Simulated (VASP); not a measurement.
A run of VASP 6.6.1 is set up as follows.

Contents of INCAR:

```
  PREC = Accurate
  ENCUT = 600
  EDIFF = 1E-6
  ISMEAR = -1
  SIGMA = 0.1
  LREAL = F
  LASPH = T
  NELM = 60
  ALGO = Normal
  ISIF = 3
  LWAVE = F
  LCHARG = F
  GGA = PS
  IBRION = 2
  NSW = 80
  EDIFFG = -0.03
  PSTRESS = 20.0
```

The input KPOINTS:

```
Automatic mesh
0
Gamma
  9 9 9
```

POSCAR

```
LuSb
1.0
    0.0000000000      3.0393310000      3.0393310000
    3.0393310000      0.0000000000      3.0393310000
    3.0393310000      3.0393310000      0.0000000000
Lu Sb
1 1
Direct
    0.0000000000      0.0000000000      0.0000000000
    0.5000000000      0.5000000000      0.5000000000
```

Potentials or basis: VASP PAW PBE potentials, release 64 (Lu, Sb).

Run with:

```sh
$ cat potpaw_PBE.64/Lu/POTCAR potpaw_PBE.64/Sb/POTCAR > POTCAR
$ mpirun -np 1 vasp_std > vasp.out
```

Problem. Estimate the band gap on the k mesh.

Solution. Zero (bands 15 and 16 overlap by 1.64 eV).

Problem. Predict the space group after relaxing (to 0.1 Å).

Solution. Fm-3m (No. 225).

Problem. Estimate the relaxed volume.

Solution. 26.32 Å³/atom.

Final structure:
```cif
data_structure
_symmetry_space_group_name_H-M 'P 1'
_symmetry_Int_Tables_number 1
_cell_length_a 4.2065
_cell_length_b 4.2065
_cell_length_c 4.2065
_cell_angle_alpha 60.000
_cell_angle_beta 60.000
_cell_angle_gamma 60.000
_cell_volume 52.63
loop_
_atom_site_label
_atom_site_type_symbol
_atom_site_fract_x
_atom_site_fract_y
_atom_site_fract_z
_atom_site_occupancy
Lu1 Lu 0.00000 0.00000 0.00000 1
Sb1 Sb 0.50000 0.50000 0.50000 1
```

Caveat: the cell is relaxed towards a set pressure, so the run minimises the enthalpy, not the energy; the PAW data sets were made with another functional, which shifts forces and pressure a little; spin-orbit coupling is left out, which moves the levels of the heavy elements.

Cost: the PBEsol cell relaxation behind this (2 atoms in its input) took 97 s of wall time on one MPI rank of AMD EPYC 9R45 (Zen 5). The host was shared, so the time is rough.
